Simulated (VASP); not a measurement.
# TiRh3 (P1) in VASP: notebook

Runs on TiRh3. Level: PBEsol. Tasks: single point.

Program: VASP 6.6.1. These are calculated values, not measurements. Logs are shortened: lines on timing, memory, paths and dates and some standing lists are left out, and cuts for length are marked.

### 1 The cell of the first run

The typed cell holds 4 atoms: a = 3.822 Å, b = 3.822 Å, c = 3.822 Å, α = 90.00°, β = 90.00°, γ = 90.00°.

### 2 Single point, PBEsol

File INCAR:

```
SYSTEM = TiRh3
PREC     = Accurate       ! precision mode
ENCUT    = 500            ! plane-wave cutoff, eV
EDIFF    = 1E-6           ! SCF threshold, eV
ISMEAR   = -1             ! smearing method
SIGMA    = 0.1            ! smearing width, eV
LREAL    = .False.        ! projectors in reciprocal space
LASPH    = .True.         ! aspherical terms in the spheres
NELM     = 120            ! most SCF steps
ALGO     = Normal         ! electronic algorithm
ISIF     = 2              ! what is computed and relaxed
LWAVE    = .False.        ! write WAVECAR
LCHARG   = .False.        ! write CHGCAR
GGA      = PS             ! functional
NBANDS   = 36             ! bands
GGA_COMPAT= .False.
```

File KPOINTS:

```
Automatic mesh
0
Gamma
  3 3 3
  0 0 0
```

File POSCAR:

```
TiRh3
1.0
    3.8220000000      0.0000000000      0.0000000000
    0.0000000000      3.8220000000      0.0000000000
    0.0000000000      0.0000000000      3.8220000000
Ti Rh
1 3
Direct
    0.0327507811      0.0110225597     -0.0032508797
    0.0005837614      0.4979152731      0.5069965880
    0.4907156169      0.0016116096      0.4932624803
    0.4934664066      0.4953459078      0.0012530959
```

Potentials or basis: VASP PAW PBE potentials, release 64 (Ti_sv, Rh_pv).

Launch:

```
$ cat potpaw_PBE.64/Ti_sv/POTCAR potpaw_PBE.64/Rh_pv/POTCAR > POTCAR
$ mpirun -np 1 vasp_std > vasp.out
```

OUTCAR:

```text
SYSTEM = TiRh3
   PREC = Accurate
   ENCUT = 500
   EDIFF = 1E-6
   ISMEAR = -1
   LREAL = .False.
   LASPH = .True.
   NELM = 120
   ISIF = 2
   GGA = PS

 ion  position               nearest neighbor table
   1  0.033  0.011  0.997-   4 2.55   3 2.58   3 2.60   2 2.64   4 2.64   2 2.70   2 2.71   2 2.77
                             4 2.77   3 2.81   3 2.83   4 2.85
   2  0.001  0.498  0.507-   1 2.64   3 2.67   4 2.67   3 2.69   1 2.70   4 2.70   4 2.71   1 2.71
                             3 2.72   4 2.74   3 2.74   1 2.77
   3  0.491  0.002  0.493-   1 2.58   1 2.60   4 2.66   2 2.67   2 2.69   4 2.70   4 2.71   2 2.72
                             2 2.74   4 2.74   1 2.81   1 2.83
   4  0.493  0.495  0.001-   1 2.55   1 2.64   3 2.66   2 2.67   3 2.70   2 2.70   2 2.71   3 2.71
                             2 2.74   3 2.74   1 2.77   1 2.85

  LATTYP: Found a simple cubic cell.
 ALAT       =     3.8220000000

  Lattice vectors:

 A1 = (   3.8220000000,   0.0000000000,   0.0000000000)
 A2 = (   0.0000000000,   3.8220000000,   0.0000000000)
 A3 = (   0.0000000000,   0.0000000000,   3.8220000000)

Analysis of symmetry for initial positions (statically):
=====================================================================
 Subroutine PRICEL returns:
 Original cell was already a primitive cell.

 Routine SETGRP: Setting up the symmetry group for a
 simple cubic supercell.

 Subroutine GETGRP returns: Found  1 space group operations
 (whereof  1 operations were pure point group operations)
 out of a pool of 48 trial point group operations.

The static configuration has the point symmetry C_1 .

Analysis of symmetry for dynamics (positions and initial velocities):
=====================================================================
 Subroutine PRICEL returns:
 Original cell was already a primitive cell.

 Routine SETGRP: Setting up the symmetry group for a
 simple cubic supercell.

 Subroutine GETGRP returns: Found  1 space group operations
 (whereof  1 operations were pure point group operations)
 out of a pool of 48 trial point group operations.

The dynamic configuration has the point symmetry C_1 .

 Subroutine INISYM returns: Found  1 space group operations
 (whereof  1 operations are pure point group operations),
 and found     1 'primitive' translations

----------------------------------------------------------------------------------------

[... 82 lines left out ...]
   LASPH  =      T    aspherical Exc in radial PAW
   ENCUT  =  500.0 eV  36.75 Ry    6.06 a.u.   6.97  6.97  6.97*2*pi/ulx,y,z
   NELM   =    120;   NELMIN=  2; NELMDL= -5     # of ELM steps
   EDIFF  = 0.1E-05   stopping-criterion for ELM
   LREAL  =      F    real-space projection
   EDIFFG = 0.1E-04   stopping-criterion for IOM
   NSW    =      0    number of steps for IOM
   IBRION =     -1    ionic relax: 0-MD 1-quasi-New 2-CG
   NFREE  =      0    steps in history (QN), initial steepest desc. (CG)
   ISIF   =      2    stress and relaxation
   ISYM   =      2    0-nonsym 1-usesym 2-fastsym
   POTIM  = 0.5000    time-step for ionic-motion
   TEBEG  =    0.0;   TEEND  =   0.0 temperature during run
   PSTRESS=    0.0 pullay stress
   NELECT =      57.0000    total number of electrons
   NUPDOWN=      -1.0000    fix difference up-down
   EMIN   =  10.00;   EMAX   =-10.00  energy-range for DOS
   EFERMI =   0.00;   METHOD = LEGACY
   ISMEAR =    -1;   SIGMA  =   0.10  broadening in eV -4-tet -1-fermi 0-gaus
   EFERMI_NEDOS =   21; number of points for ismear=-14 and -15
   IALGO  =     38    algorithm
   IMIX   =      4    mixing-type and parameters
     AMIX     =   0.40;   BMIX     =  1.00
     AMIX_MAG =   1.60;   BMIX_MAG =  1.00
  volume/ion in A,a.u.               =      13.96        94.19
  Fermi-wavevector in a.u.,A,eV,Ry     =   1.648450  3.115119 36.972298  2.717387
  Thomas-Fermi vector in A             =   2.737737
   LORBIT       =      0    0 simple, 1 ext, 2 COOP (PROOUT), +10 PAW based schemes
   GGA     = PS    functional components
   LHFCALC =     F    Hartree Fock is set to
   AEXX    =    0.0000 exact exchange contribution
   IVDW    =     0    specifies the selected vdW correction
   LEPSILON=     F    determine dielectric tensor
   LRPA    =     F    only Hartree local field effects (RPA)
 non-spin polarized calculation
  energy-cutoff  :      500.00
  volume of cell :       55.83
 maximum number of plane-waves:      1426
   NGX = 13   NGY = 13   NGZ = 13

 number of electron      57.0000005 magnetization

 Free energy of the ion-electron system (eV)
  ---------------------------------------------------
  ext. energy  EPLUGINS =         0.00000000
  ---------------------------------------------------
  free energy    TOTEN  =       -35.22821707 eV

  energy without entropy =      -35.00924038  energy(sigma->0) =      -35.11872873

 E-fermi :  11.1132     XC(G=0): -13.7639

 val. band max:       11.1050078261   @ k =   0.0000  -0.3333   0.3333
 cond. band min:      11.1266946738   @ k =   0.0000   0.0000   0.3333
 fundamental gap:      0.0216868476
 Fermi energy:        11.1132239220

 k-point     1 :       0.0000    0.0000    0.0000
  band No.  band energies     occupation
      1     -45.6575      2.00000
      2     -35.4118      2.00000
      3     -35.4087      2.00000
      4     -35.3999      2.00000
      5     -35.1056      2.00000
      6     -35.0941      2.00000
[... 535 lines left out ...]
     35      15.3123      0.00000
     36      15.3947      0.00000

------------------------ aborting loop because EDIFF is reached ----------------------------------------

  FORCE on cell =-STRESS in cart. coord.  units (eV):
  Direction    XX          YY          ZZ          XY          YZ          ZX
  --------------------------------------------------------------------------------------
  -------------------------------------------------------------------------------------
  Total       -0.5514284     -0.6336062     -0.6937248      0.1516087     -0.0836712      0.1054972
  in kB      -15.8244138    -18.1826815    -19.9079126      4.3507356     -2.4011223      3.0274664
  external PRESSURE =     -17.9716693 kB  Pullay stress =       0.0000000 kB

 VOLUME and BASIS-vectors are now :
 -----------------------------------------------------------------------------
  energy-cutoff  :      500.00
  volume of cell :       55.83
      direct lattice vectors                 reciprocal lattice vectors
     3.822000000  0.000000000  0.000000000     0.261643119  0.000000000  0.000000000
     0.000000000  3.822000000  0.000000000     0.000000000  0.261643119  0.000000000
     0.000000000  0.000000000  3.822000000     0.000000000  0.000000000  0.261643119

 POSITION                                       TOTAL-FORCE (eV/Angst)
 -----------------------------------------------------------------------------------
      0.12517      0.04213      3.80958        -0.749170     -0.268225      0.052145
      0.00223      1.90303      1.93774        -0.415876      0.189603     -0.292936
      1.87552      0.00616      1.88525         0.637648     -0.252198      0.302343
      1.88603      1.89321      0.00479         0.527398      0.330821     -0.061553
 -----------------------------------------------------------------------------------
    total drift:                                0.000179      0.000344      0.000108

  FREE ENERGIE OF THE ION-ELECTRON SYSTEM (eV)
  ---------------------------------------------------
  free  energy   TOTEN  =       -35.2282170725 eV

  energy  without entropy=      -35.0092403792  energy(sigma->0) =      -35.11872873
```

OSZICAR:

```text
N       E                     dE             d eps       ncg     rms          rms(c)
DAV:   1     0.735884243102E+03    0.73588E+03   -0.31696E+04  1008   0.186E+03
DAV:   2     0.523790911242E+01   -0.73065E+03   -0.71291E+03  1024   0.582E+02
DAV:   3    -0.367099229261E+02   -0.41948E+02   -0.39979E+02  1368   0.137E+02
DAV:   4    -0.386776282037E+02   -0.19677E+01   -0.19413E+01  1284   0.242E+01
DAV:   5    -0.387209169424E+02   -0.43289E-01   -0.43265E-01  1208   0.368E+00    0.200E+01
DAV:   6    -0.357080315588E+02    0.30129E+01   -0.10762E+01  1256   0.269E+01    0.828E+00
DAV:   7    -0.362299000908E+02   -0.52187E+00   -0.92740E+00  1288   0.198E+01    0.765E+00
DAV:   8    -0.352291945226E+02    0.10007E+01   -0.19455E+00  1404   0.983E+00    0.179E+00
DAV:   9    -0.352535855716E+02   -0.24391E-01   -0.21795E-01  1372   0.287E+00    0.175E+00
DAV:  10    -0.352338190150E+02    0.19767E-01   -0.50921E-02  1232   0.243E+00    0.866E-01
DAV:  11    -0.352308264007E+02    0.29926E-02   -0.45603E-02  1272   0.162E+00    0.431E-01
DAV:  12    -0.352288660473E+02    0.19604E-02   -0.14650E-02  1364   0.823E-01    0.261E-01
DAV:  13    -0.352282171089E+02    0.64894E-03   -0.18817E-03  1260   0.281E-01    0.224E-02
DAV:  14    -0.352282213901E+02   -0.42812E-05   -0.46328E-05  1116   0.682E-02    0.144E-02
DAV:  15    -0.352282188134E+02    0.25767E-05   -0.13291E-05  1192   0.408E-02    0.955E-03
DAV:  16    -0.352282174309E+02    0.13825E-05   -0.36573E-06   992   0.148E-02    0.534E-03
DAV:  17    -0.352282170725E+02    0.35838E-06   -0.75960E-07   620   0.786E-03
   1 F= -.35228217E+02 E0= -.35118729E+02  d E =-.218977E+00
```

Wall time 63 s (1 thread of Intel Xeon 8259CL, shared host); peak memory 0.13 GiB.

Results:

```
Free energy            : -35.2282 eV
Pressure               : -1.8 GPa
Largest force          : 0.797 eV/Å
Band gap on the k mesh : zero (an odd number of electrons rules out a gap without spin polarisation)
```

Forces on the atoms (eV/Å):
```
Ti  -0.749 -0.268  0.052
Rh  -0.416  0.190 -0.293
Rh   0.638 -0.252  0.302
Rh   0.527  0.331 -0.062
```

Stress tensor (GPa, compression positive):
```
-1.58  0.44  0.30
 0.44 -1.82 -0.24
 0.30 -0.24 -1.99
```

Caveat: the k points lie up to 0.55 Å⁻¹ apart, too coarse for converged energies and pressures of a metal; the PAW data sets were made with another functional, which shifts forces and pressure a little.

### 3 Single point, PBEsol

File INCAR:

```
PREC = Accurate
ENCUT = 500
EDIFF = 1E-6
ISMEAR = -1
SIGMA = 0.1
LREAL = False
LASPH = True
NELM = 120
ALGO = Normal
ISIF = 2
LWAVE = False
LCHARG = False
GGA = PS
NBANDS = 36
GGA_COMPAT = False
```

File KPOINTS:

```
regular mesh
0
Gamma
  3 3 3
```

File POSCAR:

```
TiRh3
1.0
    3.8220000000      0.0000000000      0.0000000000
    0.0000000000      3.8220000000      0.0000000000
    0.0000000000      0.0000000000      3.8220000000
Ti Rh
1 3
Direct
    0.0363423845      0.0122215366     -0.0036201628
    0.0005221378      0.4977159729      0.5077787845
    0.4897569707      0.0017323979      0.4925146496
    0.4928160114      0.4948667049      0.0013905045
```

Potentials or basis: VASP PAW PBE potentials, release 64 (Ti_sv, Rh_pv).

Launch:

```
$ cat potpaw_PBE.64/Ti_sv/POTCAR potpaw_PBE.64/Rh_pv/POTCAR > POTCAR
$ mpirun -np 1 vasp_std > vasp.out
```

It took 62 s on 1 thread of Intel Xeon 8259CL, shared host; peak memory 0.13 GiB.

Results (log left out):

```
Free energy            : -35.2094 eV
Pressure               : -1.5 GPa
Largest force          : 0.888 eV/Å
Band gap on the k mesh : zero (an odd number of electrons rules out a gap without spin polarisation)
```

Forces in eV/Å, atoms in the order of the input:
```
Ti  -0.834 -0.299  0.056
Rh  -0.453  0.206 -0.326
Rh   0.704 -0.278  0.340
Rh   0.583  0.371 -0.069
```

Stress tensor (GPa, compression positive):
```
-1.23  0.53  0.37
 0.53 -1.50 -0.29
 0.37 -0.29 -1.70
```

Levels at points of the mesh, in eV from the Fermi level:
```csv
k point,band 27,band 28,band 29,band 30,band 31,band 32
"(0.00, 0.00, 0.00)",1.25,1.27,1.28,2.33,2.58,3.20
```

Caveat: the k points lie up to 0.55 Å⁻¹ apart, too coarse for converged energies and pressures of a metal; the PAW data sets were made with another functional, which shifts forces and pressure a little.

### 4 Single point, PBEsol

File INCAR:

```
  PREC = Accurate
  ENCUT = 500
  EDIFF = 1E-6
  ISMEAR = -1
  SIGMA = 0.1
  LREAL = False
  LASPH = True
  NELM = 120
  ALGO = Normal
  ISIF = 2
  LWAVE = False
  LCHARG = False
  GGA = PS
  NBANDS = 36
  GGA_COMPAT = False
```

File KPOINTS:

```
Automatic mesh
0
Gamma
  3 3 3
```

File POSCAR:

```
TiRh3
1.0
    3.8220000000      0.0000000000      0.0000000000
    0.0000000000      3.8220000000      0.0000000000
    0.0000000000      0.0000000000      3.8220000000
Ti Rh
1 3
Direct
    0.0397609822      0.0133586930     -0.0039778297
    0.0004163699      0.4975366080      0.5085291000
    0.4888665969      0.0018260551      0.4918001357
    0.4922219606      0.4944234534      0.0015210737
```

Launch:

```
$ cat potpaw_PBE.64/Ti_sv/POTCAR potpaw_PBE.64/Rh_pv/POTCAR > POTCAR
$ mpirun -np 1 vasp_std > vasp.out
```

It took 55 s on 1 thread of Intel Xeon 8259CL, shared host; peak memory 0.13 GiB.

It converged, with:

```
Free energy            : -35.1900 eV
Pressure               : -1.2 GPa
Largest force          : 0.975 eV/Å
Band gap on the k mesh : zero (an odd number of electrons rules out a gap without spin polarisation)
```

Forces on the atoms (eV/Å):
```
Ti  -0.916 -0.329  0.059
Rh  -0.484  0.220 -0.358
Rh   0.766 -0.301  0.377
Rh   0.635  0.410 -0.077
```

Stress tensor (GPa, compression positive):
```
-0.89  0.64  0.44
 0.64 -1.18 -0.35
 0.44 -0.35 -1.41
```

Levels at points of the mesh, in eV from the Fermi level:
```csv
k point,band 27,band 28,band 29,band 30,band 31,band 32
"(0.00, 0.00, 0.00)",1.25,1.27,1.27,2.28,2.57,3.18
```

Caveat: the k points lie up to 0.55 Å⁻¹ apart, too coarse for converged energies and pressures of a metal; the PAW data sets were made with another functional, which shifts forces and pressure a little.

### 5 Single point, PBEsol

File INCAR:

```
ALGO     = Normal         # electronic algorithm
EDIFF    = 1E-6           # SCF threshold, eV
ENCUT    = 500            # plane-wave cutoff, eV
GGA      = PS             # functional
GGA_COMPAT= False        
ISIF     = 2              # what is computed and relaxed
ISMEAR   = -1             # smearing method
LASPH    = True           # aspherical terms in the spheres
LCHARG   = False          # write CHGCAR
LREAL    = False          # projectors in reciprocal space
LWAVE    = False          # write WAVECAR
NBANDS   = 36             # bands
NELM     = 120            # most SCF steps
PREC     = Accurate       # precision mode
SIGMA    = 0.1            # smearing width, eV
```

File KPOINTS:

```
k-points
0
Gamma
  3 3 3
```

File POSCAR:

```
TiRh3
1.0
    3.8220000000      0.0000000000      0.0000000000
    0.0000000000      3.8220000000      0.0000000000
    0.0000000000      0.0000000000      3.8220000000
Ti Rh
1 3
Direct
    0.0429896808      0.0144278894     -0.0043232721
    0.0002633812      0.4973785431      0.5092443990
    0.4880504621      0.0018903314      0.4911225422
    0.4916892222      0.4940198945      0.0016440530
```

Potentials or basis: VASP PAW PBE potentials, release 64 (Ti_sv, Rh_pv).

Launch:

```
$ cat potpaw_PBE.64/Ti_sv/POTCAR potpaw_PBE.64/Rh_pv/POTCAR > POTCAR
$ mpirun -np 1 vasp_std > vasp.out
```

OUTCAR:

```text
EDIFF = 1E-6
   ENCUT = 500
   GGA = PS
   ISIF = 2
   ISMEAR = -1
   LASPH = True
   LREAL = False
   NELM = 120
   PREC = Accurate

 ion  position               nearest neighbor table
   1  0.043  0.014  0.996-   4 2.51   3 2.55   3 2.57   2 2.62   4 2.63   2 2.70   2 2.72   2 2.79
                             4 2.79   3 2.84   3 2.87   4 2.90
   2  0.000  0.497  0.509-   1 2.62   3 2.66   4 2.66   3 2.68   1 2.70   4 2.70   4 2.71   1 2.72
                             3 2.72   4 2.75   3 2.75   1 2.79
   3  0.488  0.002  0.491-   1 2.55   1 2.57   4 2.65   2 2.66   2 2.68   4 2.70   4 2.71   2 2.72
[... 736 lines left out ...]
  --------------------------------------------------------------------------------------
  -------------------------------------------------------------------------------------
  Total       -0.1880955     -0.2961882     -0.3849708      0.2590887     -0.1394959      0.1790932
  in kB       -5.3978020     -8.4997530    -11.0475585      7.4351033     -4.0031331      5.1394609
  external PRESSURE =      -8.3150378 kB  Pullay stress =       0.0000000 kB

 VOLUME and BASIS-vectors are now :
 -----------------------------------------------------------------------------
  energy-cutoff  :      500.00
  volume of cell :       55.83
      direct lattice vectors                 reciprocal lattice vectors
     3.822000000  0.000000000  0.000000000     0.261643119  0.000000000  0.000000000
     0.000000000  3.822000000  0.000000000     0.000000000  0.261643119  0.000000000
     0.000000000  0.000000000  3.822000000     0.000000000  0.000000000  0.261643119

 POSITION                                       TOTAL-FORCE (eV/Angst)
 -----------------------------------------------------------------------------------
      0.16431      0.05514      3.80548        -0.994620     -0.358453      0.060771
      0.00101      1.90098      1.94633        -0.510429      0.232227     -0.389251
      1.86533      0.00722      1.87707         0.822614     -0.321109      0.412662
      1.87924      1.88814      0.00628         0.682434      0.447336     -0.084181
 -----------------------------------------------------------------------------------
    total drift:                               -0.000091      0.000356     -0.000048

  FREE ENERGIE OF THE ION-ELECTRON SYSTEM (eV)
  ---------------------------------------------------
  free  energy   TOTEN  =       -35.1702176689 eV

  energy  without entropy=      -34.9525549691  energy(sigma->0) =      -35.06138632
```

stdout:

```text
POSCAR found type information on POSCAR TiRh
 POSCAR found :  2 types and       4 ions
 scaLAPACK will be used
 -----------------------------------------------------------------------------
|                                                                             |
|                                                                             |
|     You enforced a specific xc type in the INCAR file but a different       |
|     I HOPE YOU KNOW WHAT YOU ARE DOING!                                     |
|                                                                             |
 -----------------------------------------------------------------------------

 LDA part: xc-table for (Slater+PW92), standard interpolation
 POSCAR, INCAR and KPOINTS ok, starting setup
 FFT: planning ... GRIDC
 FFT: planning ... GRID_SOFT
 FFT: planning ... GRID
 WAVECAR not read
 entering main loop
```

It took 64 s on 1 thread of Intel Xeon 8259CL, shared host; peak memory 0.13 GiB.

Results:

| Quantity | Value |
| --- | --- |
| Free energy | -35.1702 eV |
| Pressure | -0.8 GPa |
| Largest force | 1.059 eV/Å |
| Band gap on the k mesh | zero (an odd number of electrons rules out a gap without spin polarisation) |

Forces on the atoms (eV/Å):
```
Ti  -0.995 -0.358  0.061
Rh  -0.510  0.232 -0.389
Rh   0.823 -0.321  0.413
Rh   0.682  0.447 -0.084
```

Caveat: the k points lie up to 0.55 Å⁻¹ apart, too coarse for converged energies and pressures of a metal; the PAW data sets were made with another functional, which shifts forces and pressure a little.

### 6 Overview

```tsv
cell	gap on the mesh (eV)	pressure (GPa)	largest force (eV/Å)
as given, atomic positions A	none	-1.8	0.80
as given, atomic positions B	none	-1.5	0.89
as given, atomic positions C	none	-1.2	0.98
as given, atomic positions D	none	-0.8	1.06
```

Alike in all rows: task single point; level PBEsol; potentials or basis VASP PAW PBE potentials, release 64 (Ti_sv, Rh_pv); no spin polarisation; k mesh 3 × 3 × 3; cutoff (eV) 500; smearing fermi-dirac 0.1 eV.

Caveats: all runs use coarse meshes; the PAW data sets were made with another functional, which shifts forces and pressure a little.

Absolute energies hang on the potentials; compare differences alone.

The gap in the log of VASP goes by the Fermi energy; the results here count the filled bands.